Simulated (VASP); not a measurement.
# SiC2N4 (Pn-3m) in VASP: further runs, part 2 of 2

VASP 6.6.1. The steps go on from the part before.

### Step 4. Single point, r2SCAN (19.67 Å³/atom)

This run uses another cell than the first one, of 19.67 Å³/atom.

POSCAR

```
SiC2N4
1.0
    6.5056759956      0.0000000000      0.0000000000
    0.0000000000      6.5056759956      0.0000000000
    0.0000000000      0.0000000000      6.5056759956
Si C N
2 4 8
Direct
    0.5000000000      0.5000000000      0.5000000000
    0.0000000000      0.0000000000      0.0000000000
    0.7500000000      0.2500000000      0.2500000000
    0.2500000000      0.2500000000      0.7500000000
    0.7500000000      0.7500000000      0.7500000000
    0.2500000000      0.7500000000      0.2500000000
    0.1449386864      0.8550613136      0.1449386864
    0.6449386864      0.6449386864      0.6449386864
    0.8550613136      0.8550613136      0.8550613136
    0.3550613136      0.6449386864      0.3550613136
    0.3550613136      0.3550613136      0.6449386864
    0.6449386864      0.3550613136      0.3550613136
    0.1449386864      0.1449386864      0.8550613136
    0.8550613136      0.1449386864      0.1449386864
```

INCAR.step1

```
ALGO = Normal ; EDIFF = 1E-4
ENCUT = 520 ; GGA = PE
ISMEAR = 0 ; LASPH = T
LCHARG = F ; LREAL = F
LWAVE = T ; NBANDS = 45
NELM = 100 ; PREC = Accurate
SIGMA = 0.02
```

INCAR.step2

```
ALGO = Normal ; EDIFF = 1E-6
ENCUT = 520 ; ISIF = 2
ISMEAR = 0 ; ISTART = 1
LASPH = T ; LCHARG = F
LMIXTAU = T ; LREAL = F
LWAVE = F ; METAGGA = R2SCAN
NBANDS = 45 ; NELM = 100
PREC = Accurate ; SIGMA = 0.02
```

KPOINTS

```
k-points
0
Gamma
  4 4 4
```

Potentials or basis: VASP PAW PBE potentials, release 64 (Si, C, N).

Run with:

```console
cat potpaw_PBE.64/Si/POTCAR potpaw_PBE.64/C/POTCAR potpaw_PBE.64/N/POTCAR > POTCAR
cp INCAR.step1 INCAR
mpirun -np 1 vasp_std > vasp.out
cp INCAR.step2 INCAR
mpirun -np 1 vasp_std > vasp.out
```

OUTCAR:

```text
EDIFF = 1E-6
   ENCUT = 520
   ISIF = 2
   ISMEAR = 0
   ISTART = 1
   LASPH = T
   LREAL = F
   METAGGA = R2SCAN
   NELM = 100
   PREC = Accurate

 ion  position               nearest neighbor table
   1  0.500  0.500  0.500-   8 1.63  10 1.63  11 1.63  12 1.63
   2  0.000  0.000  0.000-   7 1.63   9 1.63  13 1.63  14 1.63
   3  0.750  0.250  0.250-  12 1.18  14 1.18
[... 693 lines left out ...]

 VOLUME and BASIS-vectors are now :
 -----------------------------------------------------------------------------
  energy-cutoff  :      520.00
  volume of cell :      275.35
      direct lattice vectors                 reciprocal lattice vectors
     6.505675996  0.000000000  0.000000000     0.153711928  0.000000000  0.000000000
     0.000000000  6.505675996  0.000000000     0.000000000  0.153711928  0.000000000
     0.000000000  0.000000000  6.505675996     0.000000000  0.000000000  0.153711928

 POSITION                                       TOTAL-FORCE (eV/Angst)
 -----------------------------------------------------------------------------------
      3.25284      3.25284      3.25284         0.000000     -0.000000      0.000000
      0.00000      0.00000      0.00000         0.000000     -0.000000      0.000000
      4.87926      1.62642      1.62642         0.000000     -0.000000      0.000000
      1.62642      1.62642      4.87926         0.000000     -0.000000      0.000000
      4.87926      4.87926      4.87926         0.000000     -0.000000      0.000000
      1.62642      4.87926      1.62642         0.000000     -0.000000      0.000000
      0.94292      5.56275      0.94292        -0.196844      0.196844     -0.196844
      4.19576      4.19576      4.19576        -0.196844     -0.196844     -0.196844
      5.56275      5.56275      5.56275         0.196844      0.196844      0.196844
      2.30991      4.19576      2.30991         0.196844     -0.196844      0.196844
      2.30991      2.30991      4.19576         0.196844      0.196844     -0.196844
      4.19576      2.30991      2.30991        -0.196844      0.196844      0.196844
      0.94292      0.94292      5.56275        -0.196844     -0.196844      0.196844
      5.56275      0.94292      0.94292         0.196844     -0.196844     -0.196844
 -----------------------------------------------------------------------------------
    total drift:                               -0.000000      0.000000      0.000000

  FREE ENERGIE OF THE ION-ELECTRON SYSTEM (eV)
  ---------------------------------------------------
  free  energy   TOTEN  =      -133.2793921815 eV

  energy  without entropy=     -133.2793921815  energy(sigma->0) =     -133.27939218
```

OSZICAR.step1:

```text
N       E                     dE             d eps       ncg     rms          rms(c)
DAV:   1     0.453439625814E+03    0.45344E+03   -0.29629E+04   900   0.121E+03
DAV:   2    -0.810115338710E+02   -0.53445E+03   -0.51559E+03  1206   0.298E+02
DAV:   3    -0.131972121065E+03   -0.50961E+02   -0.50612E+02  1099   0.988E+01
DAV:   4    -0.132975812069E+03   -0.10037E+01   -0.99885E+00  1120   0.161E+01
DAV:   5    -0.133003222084E+03   -0.27410E-01   -0.27393E-01  1099   0.236E+00    0.280E+01
DAV:   6    -0.118045183160E+03    0.14958E+02   -0.39646E+01  1040   0.269E+01    0.133E+01
DAV:   7    -0.116675698642E+03    0.13695E+01   -0.40002E+00  1067   0.858E+00    0.693E+00
DAV:   8    -0.116451326158E+03    0.22437E+00   -0.95601E-01  1068   0.404E+00    0.180E+00
DAV:   9    -0.116447743164E+03    0.35830E-02   -0.50117E-02  1051   0.111E+00    0.635E-01
DAV:  10    -0.116449109462E+03   -0.13663E-02   -0.75617E-03   993   0.508E-01    0.173E-01
DAV:  11    -0.116448908010E+03    0.20145E-03   -0.77228E-04  1088   0.138E-01    0.935E-02
DAV:  12    -0.116448780112E+03    0.12790E-03   -0.30681E-04   820   0.967E-02    0.295E-02
DAV:  13    -0.116448757770E+03    0.22343E-04   -0.50064E-05   731   0.337E-02
   1 F= -.11644876E+03 E0= -.11644876E+03  d E =-.616537E-23
```

Run time: 3.2 min. Hardware: 1 thread of Intel Xeon 6975P-C (Granite Rapids), shared host; peak memory 0.41 GiB.

What came out:

| Property | Result |
| --- | --- |
| Free energy | -133.2794 eV |
| Pressure | 8.1 GPa |
| Largest force | 0.341 eV/Å |
| Band gap on the k mesh | 4.88 eV |

Forces in eV/Å, atoms in the order of the input:
```
Si   0.000  0.000  0.000
Si   0.000  0.000  0.000
C    0.000  0.000  0.000
C    0.000  0.000  0.000
C    0.000  0.000  0.000
C    0.000  0.000  0.000
N   -0.197  0.197 -0.197
N   -0.197 -0.197 -0.197
N    0.197  0.197  0.197
N    0.197 -0.197  0.197
N    0.197  0.197 -0.197
N   -0.197  0.197  0.197
N   -0.197 -0.197  0.197
N    0.197 -0.197 -0.197
```

Caveat: the cell stands under pressure; the PAW data sets were made with another functional, which shifts forces and pressure a little. A k mesh can miss the band edges.

### Step 5. Single point, r2SCAN (20.30 Å³/atom)

This run uses another cell than the first one, of 20.30 Å³/atom.

POSCAR

```
SiC2N4
1.0
    6.5741618284      0.0000000000      0.0000000000
    0.0000000000      6.5741618284      0.0000000000
    0.0000000000      0.0000000000      6.5741618284
Si C N
2 4 8
Direct
    0.5000000000      0.5000000000      0.5000000000
    0.0000000000      0.0000000000      0.0000000000
    0.7500000000      0.2500000000      0.2500000000
    0.2500000000      0.2500000000      0.7500000000
    0.7500000000      0.7500000000      0.7500000000
    0.2500000000      0.7500000000      0.2500000000
    0.1452992191      0.8547007809      0.1452992191
    0.6452992191      0.6452992191      0.6452992191
    0.8547007809      0.8547007809      0.8547007809
    0.3547007809      0.6452992191      0.3547007809
    0.3547007809      0.3547007809      0.6452992191
    0.6452992191      0.3547007809      0.3547007809
    0.1452992191      0.1452992191      0.8547007809
    0.8547007809      0.1452992191      0.1452992191
```

INCAR.step1

```
PREC = Accurate
ENCUT = 520
ISMEAR = 0
SIGMA = 0.02
LREAL = F
LASPH = T
NELM = 80
NBANDS = 45
GGA = PE
ALGO = Normal
EDIFF = 1E-4
LWAVE = T
LCHARG = F
```

INCAR.step2

```
PREC = Accurate
ENCUT = 520
EDIFF = 1E-6
ISMEAR = 0
SIGMA = 0.02
LREAL = F
LASPH = T
NELM = 80
ALGO = Normal
ISIF = 2
LWAVE = F
LCHARG = F
METAGGA = R2SCAN
LMIXTAU = T
NBANDS = 45
ISTART = 1
```

KPOINTS

```
Automatic mesh
0
Gamma
  4 4 4
```

Run with:

```console
cat potpaw_PBE.64/Si/POTCAR potpaw_PBE.64/C/POTCAR potpaw_PBE.64/N/POTCAR > POTCAR
cp INCAR.step1 INCAR
mpirun -np 1 vasp_std > vasp.out
cp INCAR.step2 INCAR
mpirun -np 1 vasp_std > vasp.out
```

Wall time 4.2 min (1 thread of Intel Xeon 6975P-C (Granite Rapids), shared host); peak memory 0.44 GiB.

Results (log left out):

```yaml
Free_energy: -133.6047 eV
Pressure: 3.9 GPa
Largest_force: 0.310 eV/Å
Band_gap_on_the_k_mesh: 4.89 eV (least direct gap 4.90 eV)
```

Forces on the atoms (eV/Å):
```
Si   0.000  0.000  0.000
Si   0.000  0.000  0.000
C    0.000  0.000  0.000
C    0.000  0.000  0.000
C    0.000  0.000  0.000
C    0.000  0.000  0.000
N   -0.179  0.179 -0.179
N   -0.179 -0.179 -0.179
N    0.179  0.179  0.179
N    0.179 -0.179  0.179
N    0.179  0.179 -0.179
N   -0.179  0.179  0.179
N   -0.179 -0.179  0.179
N    0.179 -0.179 -0.179
```

Levels at points of the mesh, in eV from the valence-band top:
```csv
k point,band 29,band 30,band 31,band 32,band 33,band 34,band 35,band 36
"(0.00, 0.00, 0.00)",-1.66,0.00,0.00,0.00,4.93,5.07,5.07,5.07
"(0.50, 0.00, 0.00)",-0.84,-0.84,-0.51,-0.51,5.39,5.39,5.71,5.71
"(0.50, 0.50, 0.00)",-0.87,-0.87,-0.52,-0.52,5.46,5.46,5.58,5.58
"(0.50, 0.50, 0.50)",-1.68,-0.02,-0.02,-0.02,4.94,4.94,4.94,6.10
```

Caveat: the cell stands under pressure; the PAW data sets were made with another functional, which shifts forces and pressure a little.

### Step 6. The runs side by side

```csv
cell,gap on the mesh (eV),pressure (GPa),largest force (eV/Å)
"a = 6.364 Å, 14 atoms",4.78,18.7,0.43
"a = 6.436 Å, 14 atoms",4.83,13.0,0.38
"a = 6.506 Å, 14 atoms",4.88,8.1,0.34
"a = 6.574 Å, 14 atoms",4.89,3.9,0.31
```

Alike in all rows: task single point; level r2SCAN; potentials or basis VASP PAW PBE potentials, release 64 (Si, C, N); no spin polarisation; k mesh 4 × 4 × 4; cutoff (eV) 520; smearing gaussian 0.02 eV.

Caveats: the cell stands under pressure; the PAW data sets were made with another functional, which shifts forces and pressure a little.

Total energies depend on the potentials used, so only differences within one code and one set of settings carry meaning.
